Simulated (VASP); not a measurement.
# BaPtO3 (P1) in VASP: single point with PBEsol

Aim: the single point of BaPtO3 with PBEsol.

Everything below comes from runs of VASP 6.6.1. Logs are shortened: lines on timing, memory, paths and dates and some standing lists are left out, and cuts for length are marked.

**1. The cell of the first run**

The typed cell holds 5 atoms: a = 4.107 Å, b = 4.162 Å, c = 4.116 Å, α = 89.92°, β = 90.19°, γ = 89.97°.

**2. Single point, PBEsol**

File INCAR:

```
SYSTEM = BaPtO3
PREC = Accurate
ENCUT = 700
EDIFF = 1E-6
ISMEAR = -1
SIGMA = 0.15
LREAL = .FALSE.
LASPH = .TRUE.
NELM = 120
ALGO = Normal
ISIF = 2
LWAVE = .FALSE.
LCHARG = .FALSE.
GGA = PS
NBANDS = 31
GGA_COMPAT = .FALSE.
```

File KPOINTS:

```
Automatic mesh
0
G
  4 4 4
  0 0 0
```

File POSCAR:

```
BaPtO3
1.0
    4.1066626583      0.0011880134     -0.0069084474
    0.0011880134      4.1622197533      0.0028751920
   -0.0069084474      0.0028751920      4.1160070323
Ba Pt O
1 1 3
Direct
    0.0066700000      0.9949100000      0.0156100000
    0.4962900000      0.4963000000      0.4877900000
    0.4969800000      0.5036800000      0.9871400000
    0.5146500000      0.0039700000      0.5092900000
    0.9904700000      0.5049200000      0.5045800000
```

Potentials or basis: VASP PAW PBE potentials, release 64 (Ba_sv, Pt_sv_GW, O).

Command:

```sh
cat potpaw_PBE.64/Ba_sv/POTCAR potpaw_PBE.64/Pt_sv_GW/POTCAR potpaw_PBE.64/O/POTCAR > POTCAR
mpirun -np 1 vasp_std > vasp.out
```

OUTCAR:

```text
SYSTEM = BaPtO3
   PREC = Accurate
   ENCUT = 700
   EDIFF = 1E-6
   ISMEAR = -1
   LREAL = .FALSE.
   LASPH = .TRUE.
   NELM = 120
   ISIF = 2
   GGA = PS

 ion  position               nearest neighbor table
   1  0.007  0.995  0.016-   5 2.86   4 2.87   3 2.87   4 2.90   4 2.91   3 2.93   5 2.93   3 2.93
                             5 2.93   4 2.95   3 2.98   5 2.99   2 3.48   2 3.49   2 3.54   2 3.54
   2  0.496  0.496  0.488-   5 2.03   4 2.05   3 2.06   3 2.06   5 2.08   4 2.12   1 3.48   1 3.49
                             1 3.54   1 3.54   1 3.62   1 3.62   1 3.66   1 3.66
   3  0.497  0.504  0.987-   2 2.06   2 2.06   1 2.87   1 2.93   1 2.93   1 2.98
   4  0.515  0.004  0.509-   2 2.05   2 2.12   1 2.87   1 2.90   1 2.91   1 2.95
   5  0.990  0.505  0.505-   2 2.03   2 2.08   1 2.86   1 2.93   1 2.93   1 2.99

  LATTYP: Found a triclinic cell.
 ALAT       =     4.1066686410
 B/A-ratio  =     1.4242191827
 C/A-ratio  =     1.0022756141
 COS(alpha) =     0.0013711704
 COS(beta)  =     0.0033604752
 COS(gamma) =     0.7025472798

  Lattice vectors:

 A1 = (  -4.1066626583,  -0.0011880134,   0.0069084474)
 A2 = (  -4.1078506717,  -4.1634077667,   0.0040332554)
 A3 = (  -0.0069084474,   0.0028751920,   4.1160070323)

Analysis of symmetry for initial positions (statically):
=====================================================================
 Subroutine PRICEL returns:
 Original cell was already a primitive cell.

 Routine SETGRP: Setting up the symmetry group for a
 triclinic supercell.

 Subroutine GETGRP returns: Found  1 space group operations
 (whereof  1 operations were pure point group operations)
 out of a pool of  2 trial point group operations.

The static configuration has the point symmetry C_1 .

Analysis of symmetry for dynamics (positions and initial velocities):
=====================================================================
 Subroutine PRICEL returns:
 Original cell was already a primitive cell.

 Routine SETGRP: Setting up the symmetry group for a
 triclinic supercell.

 Subroutine GETGRP returns: Found  1 space group operations
 (whereof  1 operations were pure point group operations)
 out of a pool of  2 trial point group operations.

The dynamic configuration has the point symmetry C_1 .

 Subroutine INISYM returns: Found  1 space group operations
 (whereof  1 operations are pure point group operations),
 and found     1 'primitive' translations

----------------------------------------------------------------------------------------

                                     Primitive cell

  volume of cell :      70.3540

  direct lattice vectors                    reciprocal lattice vectors
     4.106662658  0.001188013 -0.006908447     0.243507439 -0.000069786  0.000408760
     0.001188013  4.162219753  0.002875192    -0.000069786  0.240256552 -0.000167946
    -0.006908447  0.002875192  4.116007032     0.000408760 -0.000167946  0.242954713

  length of vectors
     4.106668641  4.162220916  4.116013834     0.243507792  0.240256621  0.242955115

  position of ions in fractional coordinates (direct lattice)
     0.006670000  0.994910000  0.015610000
     0.496290000  0.496300000  0.487790000
     0.496980000  0.503680000  0.987140000
     0.514650000  0.003970000  0.509290000
     0.990470000  0.504920000  0.504580000

  ion indices of the primitive-cell ions
   primitive index   ion index
                 1           1
                 2           2
                 3           3
                 4           4
                 5           5

----------------------------------------------------------------------------------------

 KPOINTS: Automatic mesh

Automatic generation of k-mesh.
 Grid dimensions read from file:
 generate k-points for:    4    4    4

 Generating k-lattice:

  Cartesian coordinates                     Fractional coordinates (reciprocal lattice)
     0.060876860 -0.000017447  0.000102190     0.250000000 -0.000000000  0.000000000
    -0.000017447  0.060064138 -0.000041986     0.000000000  0.250000000  0.000000000
     0.000102190 -0.000041986  0.060738678    -0.000000000  0.000000000  0.250000000

  Length of vectors
     0.060876948  0.060064155  0.060738779

  Shift w.r.t. Gamma in fractional coordinates (k-lattice)
     0.000000000  0.000000000  0.000000000

 Subroutine IBZKPT returns following result:
 ===========================================

 Found     36 irreducible k-points:

 Following reciprocal coordinates:
            Coordinates               Weight
  0.000000  0.000000  0.000000      1.000000
  0.250000 -0.000000  0.000000      2.000000
  0.500000 -0.000000  0.000000      1.000000
  0.000000  0.250000 -0.000000      2.000000
  0.250000  0.250000  0.000000      2.000000
  0.500000  0.250000  0.000000      2.000000
[... 16 lines left out ...]
 -0.000000 -0.250000  0.250000      2.000000
  0.250000 -0.250000  0.250000      2.000000
 [... further k-points ...]
   k-points           NKPTS =     36   k-points in BZ     NKDIM =     36   number of bands    NBANDS=     31
   number of dos      NEDOS =    301   number of ions     NIONS =      5
   total plane-waves  NPLWV =  46656
   dimension x,y,z NGX =    36 NGY =   36 NGZ =   36
   dimension x,y,z NGXF=    72 NGYF=   72 NGZF=   72
   ions per type =               1   1   3
   NGX,Y,Z   is equivalent  to a cutoff of  14.57, 14.38, 14.54 a.u.
   NGXF,Y,Z  is equivalent  to a cutoff of  29.15, 28.76, 29.08 a.u.
 SYSTEM =  BaPtO3
   PREC   = accura    normal or accurate (medium, high low for compatibility)
   ISTART =      0    job   : 0-new  1-cont  2-samecut
   ICHARG =      2    charge: 1-file 2-atom 10-const
   ISPIN  =      1    spin polarized calculation?
   LNONCOLLINEAR =      F non collinear calculations
   LSORBIT =      F    spin-orbit coupling
   LASPH  =      T    aspherical Exc in radial PAW
   ENCUT  =  700.0 eV  51.45 Ry    7.17 a.u.   8.86  8.98  8.88*2*pi/ulx,y,z
   NELM   =    120;   NELMIN=  2; NELMDL= -5     # of ELM steps
   EDIFF  = 0.1E-05   stopping-criterion for ELM
   LREAL  =      F    real-space projection
[... 7 lines left out ...]
   TEBEG  =    0.0;   TEEND  =   0.0 temperature during run
   PSTRESS=    0.0 pullay stress
   NELECT =      46.0000    total number of electrons
   NUPDOWN=      -1.0000    fix difference up-down
   EMIN   =  10.00;   EMAX   =-10.00  energy-range for DOS
   EFERMI =   0.00;   METHOD = LEGACY
   ISMEAR =    -1;   SIGMA  =   0.15  broadening in eV -4-tet -1-fermi 0-gaus
   EFERMI_NEDOS =   21; number of points for ismear=-14 and -15
   IALGO  =     38    algorithm
   IMIX   =      4    mixing-type and parameters
     AMIX     =   0.40;   BMIX     =  1.00
     AMIX_MAG =   1.60;   BMIX_MAG =  1.00
  volume/ion in A,a.u.               =      14.07        94.95
  Fermi-wavevector in a.u.,A,eV,Ry     =   1.420903  2.685118 27.469706  2.018966
  Thomas-Fermi vector in A             =   2.541770
   LORBIT       =      0    0 simple, 1 ext, 2 COOP (PROOUT), +10 PAW based schemes
   GGA     = PS    functional components
   LHFCALC =     F    Hartree Fock is set to
   AEXX    =    0.0000 exact exchange contribution
   IVDW    =     0    specifies the selected vdW correction
   LEPSILON=     F    determine dielectric tensor
   LRPA    =     F    only Hartree local field effects (RPA)
 non-spin polarized calculation
  energy-cutoff  :      700.00
  volume of cell :       70.35
 maximum number of plane-waves:      2982
   NGX = 17   NGY = 17   NGZ = 17

 number of electron      45.9999999 magnetization

 Free energy of the ion-electron system (eV)
  ---------------------------------------------------
  ext. energy  EPLUGINS =         0.00000000
  ---------------------------------------------------
  free energy    TOTEN  =       -31.83521824 eV

  energy without entropy =      -31.52743057  energy(sigma->0) =      -31.68132440

 E-fermi :   4.1272     XC(G=0): -11.4669

 val. band max:        4.1238706828   @ k =   0.2500   0.5000   0.5000
 cond. band min:       4.1320993431   @ k =   0.5000   0.5000   0.2500
 fundamental gap:      0.0082286603
 Fermi energy:         4.1272382864

 k-point     1 :       0.0000    0.0000    0.0000
  band No.  band energies     occupation
      1     -95.3840      2.00000
      2     -49.4478      2.00000
      3     -49.4338      2.00000
      4     -49.3871      2.00000
      5     -21.6759      2.00000
      6     -14.0831      2.00000
[... 23 lines left out ...]
     30      11.3316      0.00000
     31      11.3853      0.00000

 k-point     2 :       0.2500   -0.0000    0.0000
  band No.  band energies     occupation
      1     -95.3840      2.00000
      2     -49.4493      2.00000
      3     -49.4338      2.00000
      4     -49.3870      2.00000
      5     -21.6360      2.00000
      6     -14.0370      2.00000
[... 23 lines left out ...]
     30      11.7676      0.00000
     31      11.8553      0.00000

 k-point     3 :       0.5000   -0.0000    0.0000
  band No.  band energies     occupation
      1     -95.3839      2.00000
      2     -49.4508      2.00000
      3     -49.4337      2.00000
      4     -49.3869      2.00000
      5     -21.5953      2.00000
      6     -14.0765      2.00000
[... 23 lines left out ...]
     30      12.1102      0.00000
     31      12.5013      0.00000

 k-point     4 :       0.0000    0.2500   -0.0000
  band No.  band energies     occupation
      1     -95.3840      2.00000
      2     -49.4478      2.00000
      3     -49.4338      2.00000
      4     -49.3883      2.00000
      5     -21.6395      2.00000
      6     -14.1093      2.00000
[... 635 lines left out ...]
     30      12.3977      0.00000
     31      14.1101      0.00000

 k-point    23 :      -0.0000   -0.2500    0.2500
  band No.  band energies     occupation
      1     -95.3840      2.00000
      2     -49.4478      2.00000
      3     -49.4352      2.00000
      4     -49.3883      2.00000
      5     -21.6055      2.00000
      6     -13.9755      2.00000
[... 23 lines left out ...]
     30      11.9200      0.00000
     31      11.9853      0.00000

 k-point    24 :       0.2500   -0.2500    0.2500
  band No.  band energies     occupation
      1     -95.3840      2.00000
      2     -49.4492      2.00000
      3     -49.4351      2.00000
      4     -49.3882      2.00000
      5     -21.5749      2.00000
      6     -13.7590      2.00000
[... 23 lines left out ...]
     30      11.8033      0.00000
     31      12.7063      0.00000

 [... further k-points ...]

------------------------ aborting loop because EDIFF is reached ----------------------------------------

  FORCE on cell =-STRESS in cart. coord.  units (eV):
  Direction    XX          YY          ZZ          XY          YZ          ZX
  --------------------------------------------------------------------------------------
  -------------------------------------------------------------------------------------
  Total       -2.1748424     -2.2958794     -2.2774709     -0.0425868     -0.0804616      0.0946875
  in kB      -49.5278759    -52.2842624    -51.8650445     -0.9698318     -1.8323585      2.1563264
  external PRESSURE =     -51.2257276 kB  Pullay stress =       0.0000000 kB

 VOLUME and BASIS-vectors are now :
 -----------------------------------------------------------------------------
  energy-cutoff  :      700.00
  volume of cell :       70.35
      direct lattice vectors                 reciprocal lattice vectors
     4.106662658  0.001188013 -0.006908447     0.243507439 -0.000069786  0.000408760
     0.001188013  4.162219753  0.002875192    -0.000069786  0.240256552 -0.000167946
    -0.006908447  0.002875192  4.116007032     0.000408760 -0.000167946  0.242954713

 POSITION                                       TOTAL-FORCE (eV/Angst)
 -----------------------------------------------------------------------------------
      0.02847      4.14109      0.06707        -0.122410      0.050585     -0.326023
      2.03532      2.06770      2.00575        -0.117453      0.339319      0.361403
      2.03471      2.09986      4.06109        -0.041999     -0.030127      0.261829
      2.10998      0.01860      2.09270        -0.171157     -0.325382     -0.168278
      4.06464      2.10422      2.07146         0.453019     -0.034395     -0.128931
 -----------------------------------------------------------------------------------
    total drift:                               -0.000112     -0.000140      0.000018

  FREE ENERGIE OF THE ION-ELECTRON SYSTEM (eV)
  ---------------------------------------------------
  free  energy   TOTEN  =       -31.8352182377 eV

  energy  without entropy=      -31.5274305682  energy(sigma->0) =      -31.68132440
```

It took 48 s on 1 thread of Intel Xeon 6975P-C (Granite Rapids), shared host; peak memory 0.29 GiB.

Results:

```
Free energy            : -31.8352 eV
Pressure               : -5.1 GPa
Largest force          : 0.509 eV/Å
Band gap on the k mesh : zero (bands 23 and 24 overlap by 1.48 eV)
```

Forces in eV/Å, atoms in the order of the input:
```
Ba  -0.122  0.051 -0.326
Pt  -0.117  0.339  0.361
O   -0.042 -0.030  0.262
O   -0.171 -0.325 -0.168
O    0.453 -0.034 -0.129
```

Levels at points of the mesh, in eV from the Fermi level:
| k point | band 22 | band 23 | band 24 | band 25 | band 26 | band 27 |
| --- | --- | --- | --- | --- | --- | --- |
| (0.00, 0.00, 0.00) | -1.49 | -1.46 | -1.06 | -0.97 | 3.92 | 3.98 |
| (0.50, 0.00, 0.00) | -1.09 | -0.09 | -0.06 | 1.32 | 5.85 | 6.18 |
| (0.00, 0.50, 0.00) | -1.10 | -0.16 | -0.12 | 1.35 | 5.67 | 6.11 |
| (0.50, 0.50, 0.00) | -0.25 | -0.11 | -0.07 | 4.53 | 6.24 | 6.77 |
| (0.00, 0.00, 0.50) | -1.08 | -0.08 | -0.07 | 1.35 | 5.82 | 6.15 |
| (0.50, 0.00, 0.50) | -0.23 | -0.12 | -0.06 | 4.71 | 6.33 | 6.85 |
| (0.00, 0.50, 0.50) | -0.25 | -0.11 | -0.01 | 4.51 | 6.27 | 6.73 |
| (0.50, 0.50, 0.50) | 0.40 | 0.41 | 4.38 | 4.68 | 5.24 | 5.25 |

Caveat: the k points lie up to 0.38 Å⁻¹ apart, too coarse for converged energies and pressures of a metal; the PAW data sets were made with another functional, which shifts forces and pressure a little; spin-orbit coupling is left out, which moves the levels of the heavy elements.
